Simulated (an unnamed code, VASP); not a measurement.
# Cross-check of GaS between VASP and the unnamed code, part 2 of 2

One calculation is typed for both programs; each brings its own data sets. How far apart do they land? The cell is taken from a series of runs on this material, whose earlier steps may have relaxed, scaled, displaced or heated it; both programs get it as it stands.

VASP 6.6.1 and the unnamed code.

So far: Set-up; the unnamed code: dielectric response, PBEsol.

**3. VASP: dielectric response, PBEsol**

Level of this step: PBEsol; plane waves and PAW (Ga_d, S) (VASP).

The same cell, functional and mesh now go to VASP, with its own data sets.

Lines of VASP's logs that name or quote its potential files are left out.

File INCAR:

```
SYSTEM = GaS
PREC = Accurate
ENCUT = 400
EDIFF = 1E-08
NELM = 120
ISMEAR = 0
SIGMA = 0.01
LREAL = .FALSE.
ALGO = Normal
GGA = PS
NBANDS = 47
LORBIT = 11
LWAVE = .FALSE.
LCHARG = .FALSE.
ISIF = 2
LEPSILON = .TRUE.
LASPH = .TRUE.
GGA_COMPAT = .FALSE.
EFERMI = MIDGAP
KPAR = 2
```

File POSCAR:

```
GaS
1.0
    3.5850000000      0.0000000000      0.0000000000
   -1.7925000000      3.1047010726      0.0000000000
    0.0000000000      0.0000000000     15.5000000000
Ga S
4 4
Direct
    0.3333333333      0.6666666667      0.1700000000
    0.6666666667      0.3333333333      0.6700000000
    0.3333333333      0.6666666667      0.3300000000
    0.6666666667      0.3333333333      0.8300000000
    0.3333333333      0.6666666667      0.6000000000
    0.6666666667      0.3333333333      0.1000000000
    0.3333333333      0.6666666667      0.9000000000
    0.6666666667      0.3333333333      0.4000000000
```

File KPOINTS:

```
Automatic mesh
0
Gamma
7 7 2
0 0 0
```

Potentials, in the order of the species: Ga_d and S (PBE family, release 64).

Started as:

```sh
$ mpirun -np 2 vasp_std
```

Numbers of over 12 decimals in the logs are rounded to 6 here.

Output:

```text
[banner, memory and clock lines left out]
running    2 mpi-ranks, on    1 nodes
 distrk:  each k-point on    1 cores,    2 groups
 distr:  one band on    1 cores,    1 groups

 POSCAR found type information on POSCAR GaS
 POSCAR found :  2 types and       8 ions
|                                                                             |
|               ----> ADVICE to this user running VASP <----                  |
|                                                                             |
|     You enforced a specific xc type in the INCAR file but a different       |
|     [... a line on the potential file left out ...]
|     I HOPE YOU KNOW WHAT YOU ARE DOING!                                     |
|                                                                             |

 LDA part: xc-table for (Slater+PW92), standard interpolation
 POSCAR, INCAR and KPOINTS ok, starting setup
 FFT: planning ... GRIDC
 FFT: planning ... GRID_SOFT
 FFT: planning ... GRID
 WAVECAR not read
 entering main loop
       N       E                     dE             d eps       ncg     rms          rms(c)
DAV:   1     0.685529242807E+03    0.68553E+03   -0.30028E+04  1634   0.203E+03
DAV:   2     0.783562902594E+02   -0.60717E+03   -0.58438E+03  1639   0.567E+02
DAV:   3    -0.291095880300E+02   -0.10747E+03   -0.10451E+03  1794   0.169E+02
DAV:   4    -0.368522989610E+02   -0.77427E+01   -0.76910E+01  1939   0.481E+01
DAV:   5    -0.370899736718E+02   -0.23767E+00   -0.23737E+00  2101   0.819E+00    0.129E+01
DAV:   6    -0.362464592335E+02    0.84351E+00   -0.15087E+00  2184   0.193E+01    0.831E+00
DAV:   7    -0.361632879013E+02    0.83171E-01   -0.11484E+00  1860   0.576E+00    0.108E+00
DAV:   8    -0.361524101837E+02    0.10878E-01   -0.23019E-01  1949   0.471E+00    0.128E+00
DAV:   9    -0.361534919298E+02   -0.10817E-02   -0.23870E-02  1902   0.103E+00    0.241E-01
DAV:  10    -0.361526897712E+02    0.80216E-03   -0.32213E-03  2160   0.411E-01    0.288E-01
DAV:  11    -0.361528595124E+02   -0.16974E-03   -0.22271E-03  1825   0.235E-01    0.999E-02
DAV:  12    -0.361528427004E+02    0.16812E-04   -0.19557E-04  1894   0.123E-01    0.196E-02
DAV:  13    -0.361528551929E+02   -0.12493E-04   -0.64520E-05  1921   0.466E-02    0.185E-02
DAV:  14    -0.361528546619E+02    0.53100E-06   -0.15527E-05  1912   0.333E-02    0.625E-03
DAV:  15    -0.361528548488E+02   -0.18690E-06   -0.25037E-06  2090   0.775E-03    0.242E-03
DAV:  16    -0.361528550346E+02   -0.18578E-06   -0.42992E-07  1796   0.299E-03    0.807E-04
DAV:  17    -0.361528550793E+02   -0.44722E-07   -0.52255E-08  1802   0.159E-03    0.591E-04
DAV:  18    -0.361528550606E+02    0.18706E-07   -0.95776E-09  1119   0.506E-04    0.127E-04
DAV:  19    -0.361528550574E+02    0.32578E-08   -0.16335E-09  1053   0.276E-04
   1 F= -.36152855E+02 E0= -.36152855E+02  d E =0.000000E+00
 Linear response reoptimize wavefunctions to high precision
DAV:   1    -0.361528550580E+02   -0.68758E-09   -0.45147E-10  1032   0.145E-04
DAV:   2    -0.361528550581E+02   -0.85493E-10   -0.18399E-10  1053   0.901E-05
 Linear response G [H, r] |phi>, progress :
  Direction:   1
       N       E                     dE             d eps       ncg     rms
RMM:   1    -0.157308239418E+03   -0.15731E+03    0.82521E+02  1706   0.314E+02
RMM:   2    -0.172015263854E+03   -0.14707E+02   -0.38758E+02  2870   0.657E+01
RMM:   3    -0.185630972691E+03   -0.13616E+02   -0.75304E+01  3101   0.214E+01
RMM:   4    -0.186625841072E+03   -0.99487E+00   -0.48869E+00  3104   0.693E+00
RMM:   5    -0.186678767127E+03   -0.52926E-01   -0.54116E-01  3061   0.226E+00
RMM:   6    -0.186685962956E+03   -0.71958E-02   -0.11393E-01  3135   0.872E-01
RMM:   7    -0.186687755042E+03   -0.17921E-02   -0.21097E-02  3240   0.328E-01
RMM:   8    -0.186688177368E+03   -0.42233E-03   -0.54416E-03  3323   0.142E-01
RMM:   9    -0.186688274278E+03   -0.96910E-04   -0.15008E-03  3516   0.630E-02
RMM:  10    -0.186688294835E+03   -0.20557E-04   -0.72859E-04  3623   0.353E-02
RMM:  11    -0.186688301632E+03   -0.67963E-05   -0.44932E-04  3697   0.234E-02
RMM:  12    -0.186688310878E+03   -0.92463E-05   -0.45642E-04  3736   0.191E-02
RMM:  13    -0.186688315164E+03   -0.42865E-05   -0.46683E-04  3645   0.171E-02
RMM:  14    -0.186688313468E+03    0.16967E-05   -0.44225E-04  3664   0.163E-02
RMM:  15    -0.186688323832E+03   -0.10364E-04   -0.54130E-04  3562   0.159E-02
RMM:  16    -0.186688317991E+03    0.58411E-05   -0.48245E-04  3478   0.157E-02
 Linear response G [H, r] |phi>, progress :
  Direction:   2
       N       E                     dE             d eps       ncg     rms
RMM:   1    -0.151637479434E+03   -0.15164E+03    0.74240E+02  1756   0.309E+02
RMM:   2    -0.194070125345E+03   -0.42433E+02   -0.32190E+02  2879   0.629E+01
RMM:   3    -0.209921387189E+03   -0.15851E+02   -0.65284E+01  3087   0.200E+01
[...]
RMM:   2    -0.287413878281E+01   -0.23991E+01   -0.14701E+00  3017   0.271E+00
RMM:   3    -0.291556665934E+01   -0.41428E-01   -0.18061E-01  3051   0.779E-01
RMM:   4    -0.291868773003E+01   -0.31211E-02   -0.93136E-03  2998   0.223E-01
RMM:   5    -0.291900977933E+01   -0.32205E-03   -0.16574E-03  3058   0.729E-02
RMM:   6    -0.291906956348E+01   -0.59784E-04   -0.21961E-04  3064   0.269E-02
RMM:   7    -0.291908186456E+01   -0.12301E-04   -0.48462E-05  3067   0.103E-02
[...]
RMM:   6    -0.331976387726E+01   -0.34393E-04   -0.17067E-04  3038   0.239E-02
RMM:   7    -0.331977035708E+01   -0.64798E-05   -0.44687E-05  3072   0.951E-03
RMM:   8    -0.331977097977E+01   -0.62270E-06   -0.66078E-06  3059   0.405E-03
RMM:   9    -0.331977142873E+01   -0.44896E-06   -0.29785E-06  2953   0.186E-03
RMM:  10    -0.331977151553E+01   -0.86802E-07   -0.13471E-06  2764   0.103E-03
RMM:  11    -0.331977143041E+01    0.85126E-07    0.27918E-07  2520   0.743E-04
RMM:  12    -0.331977152237E+01   -0.91961E-07   -0.12565E-06  2205   0.652E-04
RMM:  13    -0.331977145847E+01    0.63898E-07    0.85374E-07  2011   0.618E-04
RMM:  14    -0.331977154565E+01   -0.87184E-07    0.41978E-07  1967   0.612E-04
RMM:  15    -0.331977143734E+01    0.10832E-06    0.24679E-07  1947   0.612E-04
 change of polarisation eV/A/(eV/A) component  3 :     0.000     0.000     6.640
 dielectric tensor                  component  3 :     0.000     0.000     7.964
 Linear response to external field, progress :
  Direction:   1
       N       E                     dE             d eps       ncg     rms          rms(c)
RMM:   1    -0.474694715008E+00   -0.47469E+00    0.14878E+01  3387   0.108E+01
RMM:   2    -0.325541352637E+01   -0.27807E+01   -0.14967E+00  5980   0.272E+00    0.329E+00
RMM:   3    -0.310669975563E+01    0.14871E+00   -0.28139E-01  5685   0.160E+00    0.179E+00
RMM:   4    -0.321658469165E+01   -0.10988E+00   -0.31447E-01  5940   0.173E+00    0.410E-01
RMM:   5    -0.322854085784E+01   -0.11956E-01   -0.41668E-02  5922   0.648E-01    0.308E-01
RMM:   6    -0.324977586498E+01   -0.21235E-01   -0.81921E-03  5648   0.316E-01    0.632E-02
RMM:   7    -0.325072509195E+01   -0.94923E-03   -0.11048E-03  6105   0.118E-01    0.483E-02
RMM:   8    -0.325395351548E+01   -0.32284E-02   -0.13173E-04  6045   0.412E-02    0.411E-02
RMM:   9    -0.325287621246E+01    0.10773E-02   -0.16928E-04  6280   0.364E-02    0.869E-03
RMM:  10    -0.325278242463E+01    0.93788E-04   -0.10303E-05  6341   0.128E-02    0.305E-03
RMM:  11    -0.325275170137E+01    0.30723E-04    0.21660E-06  6127   0.385E-03    0.131E-03
RMM:  12    -0.325271390935E+01    0.37792E-04   -0.31821E-06  6095   0.192E-03    0.763E-04
RMM:  13    -0.325271880495E+01   -0.48956E-05   -0.11438E-06  6248   0.110E-03    0.288E-04
RMM:  14    -0.325271646725E+01    0.23377E-05   -0.31577E-06  6153   0.918E-04    0.362E-05
RMM:  15    -0.325271744611E+01   -0.97886E-06   -0.23852E-06  5252   0.792E-04    0.626E-05
RMM:  16    -0.325271703639E+01    0.40972E-06   -0.48270E-06  4583   0.757E-04    0.150E-05
RMM:  17    -0.325271709923E+01   -0.62840E-07   -0.25457E-06  4136   0.745E-04    0.776E-06
 change of polarisation eV/A/(eV/A) component  1 :     6.021    -1.070     0.000
 dielectric tensor                  component  1 :     7.316    -1.122     0.000
 Linear response to external field, progress :
  Direction:   2
       N       E                     dE             d eps       ncg     rms          rms(c)
RMM:   1    -0.472822975869E+00   -0.47282E+00    0.14897E+01  3402   0.107E+01
RMM:   2    -0.325725086001E+01   -0.27844E+01   -0.14197E+00  6033   0.268E+00    0.329E+00
RMM:   3    -0.310602456509E+01    0.15123E+00   -0.29187E-01  5701   0.161E+00    0.179E+00
RMM:   4    -0.321723716147E+01   -0.11121E+00   -0.32313E-01  5928   0.173E+00    0.404E-01
RMM:   5    -0.322572898913E+01   -0.84918E-02   -0.29903E-02  5801   0.597E-01    0.224E-01
RMM:   6    -0.325056679950E+01   -0.24838E-01   -0.44378E-03  5704   0.263E-01    0.559E-02
RMM:   7    -0.325097359302E+01   -0.40679E-03   -0.93839E-04  6131   0.106E-01    0.297E-02
RMM:   8    -0.325312660600E+01   -0.21530E-02   -0.13263E-04  5800   0.380E-02    0.149E-02
RMM:   9    -0.325283957272E+01    0.28703E-03   -0.45522E-05  6299   0.185E-02    0.325E-03
RMM:  10    -0.325271807795E+01    0.12149E-03   -0.10141E-05  5993   0.690E-03    0.719E-04
RMM:  11    -0.325274357211E+01   -0.25494E-04   -0.46337E-06  6230   0.262E-03    0.356E-04
RMM:  12    -0.325272310978E+01    0.20462E-04   -0.28654E-06  6247   0.142E-03    0.217E-04
RMM:  13    -0.325272250159E+01    0.60819E-06   -0.63511E-06  6220   0.984E-04    0.108E-04
RMM:  14    -0.325272115787E+01    0.13437E-05   -0.23609E-06  6143   0.795E-04    0.451E-05
RMM:  15    -0.325272206198E+01   -0.90411E-06   -0.42200E-06  5330   0.742E-04    0.198E-05
RMM:  16    -0.325272199549E+01    0.66490E-07   -0.28292E-06  4318   0.720E-04    0.548E-06
 change of polarisation eV/A/(eV/A) component  2 :    -1.066     6.021     0.000
 dielectric tensor                  component  2 :    -1.118     7.316     0.000
 Linear response to external field, progress :
  Direction:   3
       N       E                     dE             d eps       ncg     rms          rms(c)
RMM:   1    -0.647428562952E+00   -0.64743E+00    0.11733E+01  1737   0.101E+01
RMM:   2    -0.326924994534E+01   -0.26218E+01   -0.16682E+00  3009   0.263E+00    0.413E+00
RMM:   3    -0.249577035102E+01    0.77348E+00   -0.15030E+00  2738   0.266E+00    0.157E+00
RMM:   4    -0.240968889497E+01    0.86081E-01   -0.29929E-01  2773   0.144E+00    0.944E-01
RMM:   5    -0.245133570488E+01   -0.41647E-01   -0.82763E-02  2920   0.942E-01    0.315E-01
RMM:   6    -0.245634010210E+01   -0.50044E-02   -0.21486E-02  3041   0.296E-01    0.228E-01
RMM:   7    -0.246277172905E+01   -0.64316E-02   -0.25733E-03  2697   0.142E-01    0.820E-02
RMM:   8    -0.246949696306E+01   -0.67252E-02   -0.12068E-03  2962   0.889E-02    0.241E-02
RMM:   9    -0.246967718967E+01   -0.18023E-03   -0.44824E-04  2717   0.374E-02    0.428E-03
RMM:  10    -0.247004035680E+01   -0.36317E-03   -0.72306E-04  2969   0.111E-02    0.220E-03
RMM:  11    -0.246999734171E+01    0.43015E-04   -0.58747E-05  2987   0.410E-03    0.180E-03
RMM:  12    -0.247001851403E+01   -0.21172E-04   -0.15133E-04  2961   0.189E-03    0.557E-04
RMM:  13    -0.247001364485E+01    0.48692E-05   -0.14723E-04  2824   0.129E-03    0.445E-04
RMM:  14    -0.247002026017E+01   -0.66153E-05   -0.16316E-04  3068   0.753E-04    0.123E-04
RMM:  15    -0.247002436747E+01   -0.41073E-05   -0.23192E-04  3116   0.531E-04    0.774E-05
RMM:  16    -0.247004193493E+01   -0.17567E-04   -0.38361E-04  2614   0.458E-04    0.392E-05
RMM:  17    -0.247002994470E+01    0.11990E-04   -0.26832E-04  2066   0.427E-04    0.605E-06
 change of polarisation eV/A/(eV/A) component  3 :     0.000     0.000     4.592
 dielectric tensor                  component  3 :     0.000     0.000     5.817
 Born effective charges drift removed
```

OUTCAR, selected parts (step 3):

```text
ion  position               nearest neighbor table
   1  0.333  0.667  0.170-   6 2.34   6 2.34   6 2.34   3 2.48
   2  0.667  0.333  0.670-   5 2.34   5 2.34   5 2.34   4 2.48
   3  0.333  0.667  0.330-   8 2.34   8 2.34   8 2.34   1 2.48
   4  0.667  0.333  0.830-   7 2.34   7 2.34   7 2.34   2 2.48
   5  0.333  0.667  0.600-   2 2.34   2 2.34   2 2.34
   6  0.667  0.333  0.100-   1 2.34   1 2.34   1 2.34
   7  0.333  0.667  0.900-   4 2.34   4 2.34   4 2.34
   8  0.667  0.333  0.400-   3 2.34   3 2.34   3 2.34

  LATTYP: Found a hexagonal cell.
 ALAT       =     3.5850000000
 C/A-ratio  =     4.3235704324

 Subroutine GETGRP returns: Found 24 space group operations
 (whereof 12 operations were pure point group operations)

The static configuration has the point symmetry D_3d.
 The point group associated with its full space group is D_6h.

 Found     16 irreducible k-points:

   k-points           NKPTS =     16   k-points in BZ     NKDIM =     16   number of bands    NBANDS=     47

   dimension x,y,z NGX =    24 NGY =   24 NGZ =  108
   dimension x,y,z NGXF=    48 NGYF=   48 NGZF=  216

   ENCUT  =  400.0 eV  29.40 Ry    5.42 a.u.   5.85  5.85 25.28*2*pi/ulx,y,z

   NELECT =      76.0000    total number of electrons

 k-points in reciprocal lattice and weights: Automatic mesh
   0.00000000  0.00000000  0.00000000       0.010
   0.14285714  0.00000000  0.00000000       0.061
   0.28571429  0.00000000  0.00000000       0.061
   0.42857143  0.00000000  0.00000000       0.061
   0.14285714  0.14285714  0.00000000       0.061
   0.28571429  0.14285714  0.00000000       0.122
   0.42857143  0.14285714  0.00000000       0.061
   0.28571429  0.28571429  0.00000000       0.061
   0.00000000  0.00000000  0.50000000       0.010
[...]
0.42857143  0.14285714  0.50000000       0.061
   0.28571429  0.28571429  0.50000000       0.061

 average (electrostatic) potential at core
       1 -66.1369       2 -66.1369       3 -66.1369       4 -66.1369       5 -87.7182
       6 -87.7182       7 -87.7182       8 -87.7182

  Total       -1.0621549     -1.0621549     -1.5014914      0.0000000      0.0000000      0.0000000
  in kB       -9.8641074     -9.8641074    -13.9441737      0.0000000      0.0000000      0.0000000
  external PRESSURE =     -11.2241295 kB  Pullay stress =       0.0000000 kB

  energy-cutoff  :      400.00
  volume of cell :      172.52
      direct lattice vectors                 reciprocal lattice vectors
     3.585000000  0.000000000  0.000000000     0.278940028  0.161046100  0.000000000
    -1.792500000  3.104701073  0.000000000     0.000000000  0.322092200  0.000000000
     0.000000000  0.000000000 15.500000000     0.000000000  0.000000000  0.064516129

 POSITION                                       TOTAL-FORCE (eV/Angst)
 -----------------------------------------------------------------------------------
     -0.00000      2.06980      2.63500         0.000000     -0.000000      0.217569
      1.79250      1.03490     10.38500        -0.000000      0.000000      0.217569
     -0.00000      2.06980      5.11500         0.000000     -0.000000     -0.217569
      1.79250      1.03490     12.86500        -0.000000      0.000000     -0.217569
     -0.00000      2.06980      9.30000        -0.000000      0.000000      0.111290
      1.79250      1.03490      1.55000         0.000000     -0.000000      0.111290
     -0.00000      2.06980     13.95000        -0.000000      0.000000     -0.111290
      1.79250      1.03490      6.20000         0.000000     -0.000000     -0.111290
 -----------------------------------------------------------------------------------
    total drift:                               -0.000000      0.000000      0.000000

 MACROSCOPIC STATIC DIELECTRIC TENSOR (including local field effects in DFT)
 ------------------------------------------------------
           7.315575     0.000000    -0.000000
           0.000000     7.315575     0.000000
           0.000000     0.000000     5.816876
 ------------------------------------------------------

 PIEZOELECTRIC TENSOR (including local field effects)  for field in x, y, z        (C/m^2)
          XX          YY          ZZ          XY          YZ          ZX
  --------------------------------------------------------------------------------
  x     0.00000     0.00000     0.00000     0.00000     0.00000     0.00000
  y     0.00000     0.00000     0.00000     0.00000     0.00000     0.00000
  z     0.00000     0.00000     0.00000     0.00000     0.00000     0.00000

 BORN EFFECTIVE CHARGES (including local field effects) (in |e|, cummulative output)
 ---------------------------------------------------------------------------------
 ion    1
    1     2.29117     0.00000     0.00000
    2     0.00000     2.29117     0.00000
    3     0.00000     0.00000     1.00263
 ion    2
    1     2.29117     0.00000     0.00000
    2     0.00000     2.29117    -0.00000
    3     0.00000     0.00000     1.00263
 ion    3
    1     2.29117     0.00000     0.00000
    2     0.00000     2.29117    -0.00000
    3    -0.00000    -0.00000     1.00263
 ion    4
    1     2.29117     0.00000    -0.00000
    2     0.00000     2.29117     0.00000
    3     0.00000     0.00000     1.00263
 ion    5
    1    -2.29117     0.00000    -0.00000
    2     0.00000    -2.29117     0.00000
    3     0.00000    -0.00000    -1.00263
 ion    6
    1    -2.29117     0.00000     0.00000
    2     0.00000    -2.29117    -0.00000
    3     0.00000     0.00000    -1.00263
 ion    7
    1    -2.29117     0.00000     0.00000
    2     0.00000    -2.29117    -0.00000
    3     0.00000     0.00000    -1.00263
 ion    8
    1    -2.29117     0.00000    -0.00000
    2     0.00000    -2.29117     0.00000
    3    -0.00000    -0.00000    -1.00263
```

**4. Differences**

Known differences besides the potentials themselves: fixed occupations in the unnamed code, narrow Gaussian smearing in VASP; VASP's response is taken on the typed mesh, the unnamed code refines its own for the field response alone; the cutoff is 1088.46 eV in the unnamed code and 400 eV in VASP. Total energies have different zeros and are not compared.

Both answers:

```csv
quantity,unnamed code,VASP,difference
ε∞ xx,7.18,7.32,-1.79 %
ε∞ yy,7.18,7.32,-1.79 %
ε∞ zz,5.72,5.82,-1.62 %
```

**5. Results**

```json
{
 "difference in ε∞ xx (dielectric response, PBEsol)": "-1.8 %"
}
```

**Reading.** The difference in ε∞ xx is -1.8 % (dielectric response, PBEsol), within the 5 % picked in this series as the mark of a large difference. Such differences can come from data sets, numerical settings and the points named under the comparisons, not from the functional's error against experiment.

[Lines on the potential files, build, host, timing and source positions are cut from VASP's logs without a mark.]

[Logs are printed without paths, hosts, clocks, repeated set-up lines and the standing remarks that a program may print on its own settings, such as how far it seeks lower states.]

[Hosts, paths, dates, database ids (printed as entryN), source tags and the programs' standing remarks are cut or masked in the printed files.]

[VASP runs that did not converge can be left out without a line of their own.]
